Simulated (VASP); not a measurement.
# Ge3Pd (Pm-3m) in VASP: reference runs, part 2 of 2

VASP 6.6.1. Earlier steps stand in the parts before.

**3. Single point, PBEsol (atoms moved at random, drawn with an rms of 0.05 Å)**

Input file INCAR:

```
PREC = Accurate ; ENCUT = 520
EDIFF = 1E-7 ; ISMEAR = -1
SIGMA = 0.05 ; LREAL = F
LASPH = T ; NELM = 60
ALGO = Normal ; ISIF = 2
LWAVE = F ; LCHARG = F
GGA = PS ; NBANDS = 34
```

Input file KPOINTS:

```
Automatic mesh
0
Gamma
  7 7 7
```

Input file POSCAR:

```
Ge3Pd
1.0
    4.1420230000      0.0000000000      0.0000000000
    0.0000000000      4.1420230000      0.0000000000
    0.0000000000      0.0000000000      4.1420230000
Pd Ge
1 3
Direct
    0.0062200000     -0.0041410000     -0.0168690000
    0.5003990000      0.4962790000      0.0000570000
    0.4994620000      0.0056850000      0.4990230000
    0.0096160000      0.4934890000      0.5061080000
```

Potentials or basis: VASP PAW PBE potentials, release 64 (Pd, Ge_d).

On the command line:

```bash
cat potpaw_PBE.64/Pd/POTCAR potpaw_PBE.64/Ge_d/POTCAR > POTCAR
mpirun -np 1 vasp_std > vasp.out
```

OUTCAR:

```text
PREC = Accurate
   ENCUT = 520
   EDIFF = 1E-7
   ISMEAR = -1
   LREAL = F
   LASPH = T
   NELM = 60
   ISIF = 2
   GGA = PS

 ion  position               nearest neighbor table
   1  0.006  0.996  0.983-   4 2.86   3 2.86   4 2.87   3 2.90   2 2.91   2 2.91   2 2.95   2 2.95
                             3 2.96   4 2.99   3 3.00   4 3.00
   2  0.500  0.496  0.000-   4 2.88   3 2.90   3 2.90   1 2.91   1 2.91   4 2.92   1 2.95   1 2.95

   3  0.499  0.006  0.499-   1 2.86   4 2.86   2 2.90   1 2.90   2 2.90   1 2.96   1 3.00
   4  0.010  0.493  0.506-   1 2.86   3 2.86   1 2.87   2 2.88   2 2.92   1 2.99   1 3.00

  LATTYP: Found a simple cubic cell.
 ALAT       =     4.1420230000

  Lattice vectors:

 A1 = (   4.1420230000,   0.0000000000,   0.0000000000)
 A2 = (   0.0000000000,   4.1420230000,   0.0000000000)
 A3 = (   0.0000000000,   0.0000000000,   4.1420230000)

Analysis of symmetry for initial positions (statically):
=====================================================================
 Subroutine PRICEL returns:
 Original cell was already a primitive cell.

 Routine SETGRP: Setting up the symmetry group for a
 simple cubic supercell.

 Subroutine GETGRP returns: Found  1 space group operations
 (whereof  1 operations were pure point group operations)
 out of a pool of 48 trial point group operations.

The static configuration has the point symmetry C_1 .

Analysis of symmetry for dynamics (positions and initial velocities):
=====================================================================
 Subroutine PRICEL returns:
 Original cell was already a primitive cell.

 Routine SETGRP: Setting up the symmetry group for a
 simple cubic supercell.

 Subroutine GETGRP returns: Found  1 space group operations
 (whereof  1 operations were pure point group operations)
 out of a pool of 48 trial point group operations.

The dynamic configuration has the point symmetry C_1 .

 Subroutine INISYM returns: Found  1 space group operations
[... 119 lines left out ...]
   IMIX   =      4    mixing-type and parameters
     AMIX     =   0.40;   BMIX     =  1.00
     AMIX_MAG =   1.60;   BMIX_MAG =  1.00
  volume/ion in A,a.u.               =      17.77       119.89
  Fermi-wavevector in a.u.,A,eV,Ry     =   1.475243  2.787804 29.610913  2.176341
  Thomas-Fermi vector in A             =   2.589916
   LORBIT       =      0    0 simple, 1 ext, 2 COOP (PROOUT), +10 PAW based schemes
   GGA     = PS    functional components
   LHFCALC =     F    Hartree Fock is set to
   AEXX    =    0.0000 exact exchange contribution
   IVDW    =     0    specifies the selected vdW correction
   LEPSILON=     F    determine dielectric tensor
   LRPA    =     F    only Hartree local field effects (RPA)
 non-spin polarized calculation
  energy-cutoff  :      520.00
  volume of cell :       71.06
 maximum number of plane-waves:      1935
   NGX = 15   NGY = 15   NGZ = 15

 number of electron      52.0000001 magnetization

 Free energy of the ion-electron system (eV)
  ---------------------------------------------------
  ext. energy  EPLUGINS =         0.00000000
  ---------------------------------------------------
  free energy    TOTEN  =       -20.57144434 eV

  energy without entropy =      -20.55407805  energy(sigma->0) =      -20.56276120

 E-fermi :   7.3940     XC(G=0): -11.8584

 val. band max:        7.3936734210   @ k =   0.4286   0.0000   0.0000
 cond. band min:       7.3954422930   @ k =   0.0000   0.4286   0.0000
 fundamental gap:      0.0017688720
 Fermi energy:         7.3939762278

 k-point     1 :       0.0000    0.0000    0.0000
  band No.  band energies     occupation
      1     -17.2901      2.00000
      2     -17.2884      2.00000
      3     -17.2872      2.00000
      4     -17.2777      2.00000
      5     -17.2253      2.00000
      6     -17.2222      2.00000
[... 877 lines left out ...]
     33      12.3978      0.00000
     34      16.9254      0.00000

 [... further k-points ...]

------------------------ aborting loop because EDIFF is reached ----------------------------------------

  FORCE on cell =-STRESS in cart. coord.  units (eV):
  Direction    XX          YY          ZZ          XY          YZ          ZX
  --------------------------------------------------------------------------------------
  -------------------------------------------------------------------------------------
  Total       -2.0184899     -2.0093436     -2.0046802     -0.0176616     -0.0104467     -0.0029621
  in kB      -45.5092456    -45.3030316    -45.1978898     -0.3982016     -0.2355323     -0.0667841
  external PRESSURE =     -45.3367223 kB  Pullay stress =       0.0000000 kB

 VOLUME and BASIS-vectors are now :
 -----------------------------------------------------------------------------
  energy-cutoff  :      520.00
  volume of cell :       71.06
      direct lattice vectors                 reciprocal lattice vectors
     4.142023000  0.000000000  0.000000000     0.241427921  0.000000000  0.000000000
     0.000000000  4.142023000  0.000000000     0.000000000  0.241427921  0.000000000
     0.000000000  0.000000000  4.142023000     0.000000000  0.000000000  0.241427921

 POSITION                                       TOTAL-FORCE (eV/Angst)
 -----------------------------------------------------------------------------------
      0.02576      4.12487      4.07215        -0.023021     -0.043394     -0.045149
      2.07266      2.05560      0.00024         0.061715      0.063767      0.099503
      2.06878      0.02355      2.06696         0.066307     -0.091614     -0.020507
      0.03983      2.04404      2.09631        -0.105000      0.071240     -0.033847
 -----------------------------------------------------------------------------------
    total drift:                                0.001054      0.001132     -0.000522

  FREE ENERGIE OF THE ION-ELECTRON SYSTEM (eV)
  ---------------------------------------------------
  free  energy   TOTEN  =       -20.5714443406 eV

  energy  without entropy=      -20.5540780540  energy(sigma->0) =      -20.56276120
```

Run time: 2.1 min. Hardware: 1 thread of Intel Xeon 6975P-C (Granite Rapids), shared host; peak memory 0.44 GiB.

Results:

```
Free energy            : -20.5714 eV
Pressure               : -4.5 GPa
Largest force          : 0.133 eV/Å
Band gap on the k mesh : none (metal or under the smearing width)
```

Forces in eV/Å, atoms in the order of the input:
```
Pd  -0.023 -0.043 -0.045
Ge   0.062  0.064  0.100
Ge   0.066 -0.092 -0.021
Ge  -0.105  0.071 -0.034
```

Caveat: the PAW data sets were made with another functional, which shifts forces and pressure a little.
